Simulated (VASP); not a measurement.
# CsGeBr3 (R3m) in VASP: a series of runs

The runs below take CsGeBr3 through single point, with r2SCAN.

Everything below comes from runs of VASP 6.6.1. Logs are shortened: lines on timing, memory, paths and dates and some standing lists are left out, and cuts for length are marked.

### 1 The cell of the first run

Symmetry: R3m, No. 160, trigonal system. Conventional cell: a = 7.942 Å, b = 7.942 Å, c = 10.097 Å, α = 90.00°, β = 90.00°, γ = 120.00°. Cs (site symmetry 3m) has 12 Br at 3.97 to 4.11 Å and 8 Ge at 4.79 to 5.31 Å within 5.4 Å. Ge (site symmetry 3m) has 6 Br at 2.54 to 3.17 Å within 3.3 Å. Br (site symmetry m) has 2 Ge at 2.54 to 3.17 Å within 3.3 Å.

### 2 Single point, r2SCAN

Input file POSCAR:

```
CsGeBr3
1.0
    3.9712043867      2.2927759217      3.3658145079
   -3.9712043867      2.2927759217      3.3658145079
    0.0000000000     -4.5855518433      3.3658145079
Cs Ge Br
1 1 3
Direct
    0.0014360384      0.0014360384      0.0014360384
    0.4759850856      0.4759850856      0.4759850856
    0.0302615319      0.5051586721      0.5051586721
    0.5051586721      0.5051586721      0.0302615319
    0.5051586721      0.0302615319      0.5051586721
```

Input file INCAR.step1:

```
SYSTEM = CsGeBr3
PREC     = Accurate       ! precision mode
ENCUT    = 520            ! plane-wave cutoff, eV
ISMEAR   = 0              ! smearing method
SIGMA    = 0.02           ! smearing width, eV
LREAL    = .FALSE.        ! projectors in reciprocal space
LASPH    = .TRUE.         ! aspherical terms in the spheres
NELM     = 100            ! most SCF steps
NBANDS   = 30             ! bands
GGA      = PE             ! functional
ALGO     = Normal         ! electronic algorithm
EDIFF    = 1E-4           ! SCF threshold, eV
LWAVE    = .TRUE.         ! write WAVECAR
LCHARG   = .FALSE.        ! write CHGCAR
```

Input file INCAR.step2:

```
SYSTEM = CsGeBr3
PREC     = Accurate       ! precision mode
ENCUT    = 520            ! plane-wave cutoff, eV
EDIFF    = 1E-7           ! SCF threshold, eV
ISMEAR   = 0              ! smearing method
SIGMA    = 0.02           ! smearing width, eV
LREAL    = .FALSE.        ! projectors in reciprocal space
LASPH    = .TRUE.         ! aspherical terms in the spheres
NELM     = 100            ! most SCF steps
ALGO     = Normal         ! electronic algorithm
ISIF     = 2              ! what is computed and relaxed
LWAVE    = .FALSE.        ! write WAVECAR
LCHARG   = .FALSE.        ! write CHGCAR
METAGGA  = R2SCAN         ! meta-GGA
LMIXTAU  = .TRUE.       
NBANDS   = 30             ! bands
ISTART   = 1
```

Input file KPOINTS:

```
Automatic mesh
0
G
  6 6 6
  0 0 0
```

Potentials or basis: VASP PAW PBE potentials, release 64 (Cs_sv, Ge_d, Br).

Started as:

```sh
$ cat potpaw_PBE.64/Cs_sv/POTCAR potpaw_PBE.64/Ge_d/POTCAR potpaw_PBE.64/Br/POTCAR > POTCAR
$ cp INCAR.step1 INCAR
$ mpirun -np 1 vasp_std > vasp.out
$ cp INCAR.step2 INCAR
$ mpirun -np 1 vasp_std > vasp.out
```

OUTCAR:

```text
SYSTEM = CsGeBr3
   PREC = Accurate
   ENCUT = 520
   EDIFF = 1E-7
   ISMEAR = 0
   LREAL = .FALSE.
   LASPH = .TRUE.
   NELM = 100
   ISIF = 2
   METAGGA = R2SCAN
   ISTART = 1

 ion  position               nearest neighbor table
   1  0.001  0.001  0.001-
   2  0.476  0.476  0.476-   4 2.54   3 2.54   5 2.54
   3  0.030  0.505  0.505-   2 2.54
   4  0.505  0.505  0.030-   2 2.54
   5  0.505  0.030  0.505-   2 2.54

  LATTYP: Found a trigonal (rhomboedric) cell.
 ALAT       =     5.6882328547
 COS(alpha) =     0.0251905249

  Lattice vectors:

 A1 = (   3.9712043867,   2.2927759217,   3.3658145079)
 A2 = (  -3.9712043867,   2.2927759217,   3.3658145079)
 A3 = (   0.0000000000,  -4.5855518433,   3.3658145079)

Analysis of symmetry for initial positions (statically):
=====================================================================
 Subroutine PRICEL returns:
 Original cell was already a primitive cell.

 Routine SETGRP: Setting up the symmetry group for a
 trigonal (rhombohedral) supercell.

 Subroutine GETGRP returns: Found  6 space group operations
 (whereof  6 operations were pure point group operations)
 out of a pool of 12 trial point group operations.

The static configuration has the point symmetry C_3v.

Analysis of symmetry for dynamics (positions and initial velocities):
=====================================================================
 Subroutine PRICEL returns:
 Original cell was already a primitive cell.

 Routine SETGRP: Setting up the symmetry group for a
 trigonal (rhombohedral) supercell.

 Subroutine GETGRP returns: Found  6 space group operations
 (whereof  6 operations were pure point group operations)
 out of a pool of 12 trial point group operations.

The dynamic configuration has the point symmetry C_3v.

 Subroutine INISYM returns: Found  6 space group operations
 (whereof  6 operations are pure point group operations),
 and found     1 'primitive' translations

----------------------------------------------------------------------------------------

                                     Primitive cell

  volume of cell :     183.8761

  direct lattice vectors                    reciprocal lattice vectors
     3.971204387  2.292775922  3.365814508     0.125906388  0.072692087  0.099034968
    -3.971204387  2.292775922  3.365814508    -0.125906388  0.072692087  0.099034968
     0.000000000 -4.585551843  3.365814508     0.000000000 -0.145384174  0.099034968

  length of vectors
     5.688232855  5.688232855  5.688232855     0.175910440  0.175910440  0.175910440

  position of ions in fractional coordinates (direct lattice)
     0.001436038  0.001436038  0.001436038
     0.475985086  0.475985086  0.475985086
     0.030261532  0.505158672  0.505158672
     0.505158672  0.505158672  0.030261532
     0.505158672  0.030261532  0.505158672

  ion indices of the primitive-cell ions
   primitive index   ion index
                 1           1
                 2           2
                 3           3
                 4           4
                 5           5

----------------------------------------------------------------------------------------

 KPOINTS: Automatic mesh

Automatic generation of k-mesh.
 Grid dimensions read from file:
 generate k-points for:    6    6    6

 Generating k-lattice:

  Cartesian coordinates                     Fractional coordinates (reciprocal lattice)
     0.020984398  0.012115348  0.016505828     0.166666667  0.000000000  0.000000000
    -0.020984398  0.012115348  0.016505828     0.000000000  0.166666667  0.000000000
     0.000000000 -0.024230696  0.016505828    -0.000000000 -0.000000000  0.166666667

  Length of vectors
     0.029318407  0.029318407  0.029318407

  Shift w.r.t. Gamma in fractional coordinates (k-lattice)
     0.000000000  0.000000000  0.000000000

 Subroutine IBZKPT returns following result:
 ===========================================

 Found     32 irreducible k-points:

 Following reciprocal coordinates:
            Coordinates               Weight
  0.000000  0.000000  0.000000      1.000000
  0.166667 -0.000000 -0.000000      6.000000
  0.333333 -0.000000  0.000000      6.000000
  0.500000 -0.000000  0.000000      3.000000
  0.166667  0.166667 -0.000000      6.000000
  0.333333  0.166667  0.000000     12.000000
[... 16 lines left out ...]
  0.500000  0.500000  0.166667      6.000000
 -0.333333  0.500000  0.166667     12.000000
 [... further k-points ...]
   k-points           NKPTS =     32   k-points in BZ     NKDIM =     32   number of bands    NBANDS=     30
   number of dos      NEDOS =    301   number of ions     NIONS =      5
   total plane-waves  NPLWV =  74088
   dimension x,y,z NGX =    42 NGY =   42 NGZ =   42
   dimension x,y,z NGXF=    84 NGYF=   84 NGZF=   84
   ions per type =               1   1   3
   NGX,Y,Z   is equivalent  to a cutoff of  12.28, 12.28, 12.28 a.u.
   NGXF,Y,Z  is equivalent  to a cutoff of  24.55, 24.55, 24.55 a.u.
 SYSTEM =  CsGeBr3
   PREC   = accura    normal or accurate (medium, high low for compatibility)
   ISTART =      1    job   : 0-new  1-cont  2-samecut
   ICHARG =      0    charge: 1-file 2-atom 10-const
   ISPIN  =      1    spin polarized calculation?
   LNONCOLLINEAR =      F non collinear calculations
   LSORBIT =      F    spin-orbit coupling
   LASPH  =      T    aspherical Exc in radial PAW
   ENCUT  =  520.0 eV  38.22 Ry    6.18 a.u.  10.58 10.58 10.58*2*pi/ulx,y,z
   NELM   =    100;   NELMIN=  2; NELMDL=  0     # of ELM steps
   EDIFF  = 0.1E-06   stopping-criterion for ELM
   LREAL  =      F    real-space projection
   EDIFFG = 0.1E-05   stopping-criterion for IOM
   NSW    =      0    number of steps for IOM
   IBRION =     -1    ionic relax: 0-MD 1-quasi-New 2-CG
   NFREE  =      0    steps in history (QN), initial steepest desc. (CG)
   ISIF   =      2    stress and relaxation
   ISYM   =      2    0-nonsym 1-usesym 2-fastsym
   POTIM  = 0.5000    time-step for ionic-motion
   TEBEG  =    0.0;   TEEND  =   0.0 temperature during run
   PSTRESS=    0.0 pullay stress
   NELECT =      44.0000    total number of electrons
   NUPDOWN=      -1.0000    fix difference up-down
   EMIN   =  10.00;   EMAX   =-10.00  energy-range for DOS
   EFERMI =   0.00;   METHOD = LEGACY
   ISMEAR =     0;   SIGMA  =   0.02  broadening in eV -4-tet -1-fermi 0-gaus
   EFERMI_NEDOS =   21; number of points for ismear=-14 and -15
   IALGO  =     38    algorithm
   IMIX   =      4    mixing-type and parameters
     AMIX     =   0.40;   BMIX     =  1.00
     AMIX_MAG =   1.60;   BMIX_MAG =  1.00
  volume/ion in A,a.u.               =      36.78       248.17
  Fermi-wavevector in a.u.,A,eV,Ry     =   1.016367  1.920655 14.054849  1.033002
  Thomas-Fermi vector in A             =   2.149707
   LORBIT       =      0    0 simple, 1 ext, 2 COOP (PROOUT), +10 PAW based schemes
   METAGGA = R2SCAN    functional components
   LHFCALC =     F    Hartree Fock is set to
   AEXX    =    0.0000 exact exchange contribution
   IVDW    =     0    specifies the selected vdW correction
   LEPSILON=     F    determine dielectric tensor
   LRPA    =     F    only Hartree local field effects (RPA)
 non-spin polarized calculation
 Gauss-broadening in eV      SIGMA  =   0.02
  energy-cutoff  :      520.00
  volume of cell :      183.88
 maximum number of plane-waves:      4990
   NGX = 21   NGY = 21   NGZ = 21

 number of electron      43.9999984 magnetization

 Free energy of the ion-electron system (eV)
  ---------------------------------------------------
  ext. energy  EPLUGINS =         0.00000000
  ---------------------------------------------------
  free energy    TOTEN  =       -84.88402095 eV

  energy without entropy =      -84.88402095  energy(sigma->0) =      -84.88402095

 E-fermi :   1.1834     XC(G=0):  -8.2815

 val. band max:        1.0918214263   @ k =   0.5000   0.5000   0.5000
 cond. band min:       2.6644704569   @ k =   0.5000   0.5000   0.5000
 fundamental gap:      1.5726490305
 Fermi energy:         1.1833876126

 k-point     1 :       0.0000    0.0000    0.0000
  band No.  band energies     occupation
      1     -24.4991      2.00000
      2     -24.4991      2.00000
      3     -24.4686      2.00000
      4     -24.4686      2.00000
      5     -24.4526      2.00000
      6     -21.0445      2.00000
[... 22 lines left out ...]
     29       6.9972      0.00000
     30       6.9972      0.00000

 k-point     2 :       0.1667   -0.0000   -0.0000
  band No.  band energies     occupation
      1     -24.4991      2.00000
      2     -24.4989      2.00000
      3     -24.4686      2.00000
      4     -24.4686      2.00000
      5     -24.4526      2.00000
      6     -21.0439      2.00000
[... 22 lines left out ...]
     29       6.6239      0.00000
     30       7.0499      0.00000

 k-point     3 :       0.3333   -0.0000    0.0000
  band No.  band energies     occupation
      1     -24.4991      2.00000
      2     -24.4986      2.00000
      3     -24.4686      2.00000
      4     -24.4685      2.00000
      5     -24.4526      2.00000
      6     -21.0428      2.00000
[... 22 lines left out ...]
     29       6.7816      0.00000
     30       7.4172      0.00000

 k-point     4 :       0.5000   -0.0000    0.0000
  band No.  band energies     occupation
      1     -24.4991      2.00000
      2     -24.4984      2.00000
      3     -24.4687      2.00000
      4     -24.4684      2.00000
      5     -24.4526      2.00000
      6     -21.0422      2.00000
[... 22 lines left out ...]
     29       6.9254      0.00000
     30       7.6186      0.00000

 k-point     5 :       0.1667    0.1667   -0.0000
  band No.  band energies     occupation
      1     -24.4990      2.00000
      2     -24.4988      2.00000
      3     -24.4686      2.00000
      4     -24.4686      2.00000
      5     -24.4526      2.00000
      6     -21.0434      2.00000
[... 22 lines left out ...]
     29       6.6773      0.00000
     30       7.0198      0.00000
[... 526 lines left out ...]
     29       7.4920      0.00000
     30       7.7088      0.00000

 k-point    22 :      -0.1667    0.3333    0.1667
  band No.  band energies     occupation
      1     -24.4988      2.00000
      2     -24.4985      2.00000
      3     -24.4686      2.00000
      4     -24.4685      2.00000
      5     -24.4526      2.00000
      6     -21.0419      2.00000
[... 22 lines left out ...]
     29       7.1744      0.00000
     30       7.5102      0.00000

 k-point    23 :       0.5000    0.5000    0.1667
  band No.  band energies     occupation
      1     -24.4986      2.00000
      2     -24.4981      2.00000
      3     -24.4685      2.00000
      4     -24.4684      2.00000
      5     -24.4527      2.00000
      6     -21.0401      2.00000
[... 22 lines left out ...]
     29       7.2722      0.00000
     30       7.4146      0.00000

 k-point    24 :      -0.3333    0.5000    0.1667
  band No.  band energies     occupation
      1     -24.4986      2.00000
      2     -24.4982      2.00000
      3     -24.4685      2.00000
      4     -24.4684      2.00000
      5     -24.4527      2.00000
      6     -21.0405      2.00000
[... 22 lines left out ...]
     29       7.3593      0.00000
     30       7.6374      0.00000

 [... further k-points ...]

------------------------ aborting loop because EDIFF is reached ----------------------------------------

  FORCE on cell =-STRESS in cart. coord.  units (eV):
  Direction    XX          YY          ZZ          XY          YZ          ZX
  --------------------------------------------------------------------------------------
  -------------------------------------------------------------------------------------
  Total       -0.0186873     -0.0186873     -0.0221180      0.0000000     -0.0000000      0.0000000
  in kB       -0.1628291     -0.1628291     -0.1927220      0.0000000     -0.0000000      0.0000000
  external PRESSURE =      -0.1727934 kB  Pullay stress =       0.0000000 kB

 VOLUME and BASIS-vectors are now :
 -----------------------------------------------------------------------------
  energy-cutoff  :      520.00
  volume of cell :      183.88
      direct lattice vectors                 reciprocal lattice vectors
     3.971204387  2.292775922  3.365814508     0.125906388  0.072692087  0.099034968
    -3.971204387  2.292775922  3.365814508    -0.125906388  0.072692087  0.099034968
     0.000000000 -4.585551843  3.365814508     0.000000000 -0.145384174  0.099034968

 POSITION                                       TOTAL-FORCE (eV/Angst)
 -----------------------------------------------------------------------------------
      0.00000      0.00000      0.01450        -0.000000      0.000000      0.002944
      0.00000      0.00000      4.80623        -0.000000     -0.000000     -0.006070
     -1.88591     -1.08883      3.50240        -0.000961     -0.000555      0.001042
      0.00000      2.17767      3.50240        -0.000000      0.001109      0.001042
      1.88591     -1.08883      3.50240         0.000961     -0.000555      0.001042
 -----------------------------------------------------------------------------------
    total drift:                                0.000000     -0.000001     -0.019466

  FREE ENERGIE OF THE ION-ELECTRON SYSTEM (eV)
  ---------------------------------------------------
  free  energy   TOTEN  =       -84.8840209466 eV

  energy  without entropy=      -84.8840209466  energy(sigma->0) =      -84.88402095
```

It took 3.9 min on 1 thread of Intel Xeon 6975P-C (Granite Rapids), shared host; peak memory 0.4 GiB.

Results:

* Free energy: -84.8840 eV
* Pressure: 0.0 GPa
* Largest force: 0.006 eV/Å
* Band gap on the k mesh: 1.57 eV

Forces on the atoms (eV/Å):
```
Cs   0.000  0.000  0.003
Ge   0.000  0.000 -0.006
Br  -0.001 -0.001  0.001
Br   0.000  0.001  0.001
Br   0.001 -0.001  0.001
```

Caveat: the PAW data sets were made with another functional, which shifts forces and pressure a little; spin-orbit coupling is left out, which moves the levels of the heavy elements. A k mesh can miss the band edges.

[end of part 1 of 2]
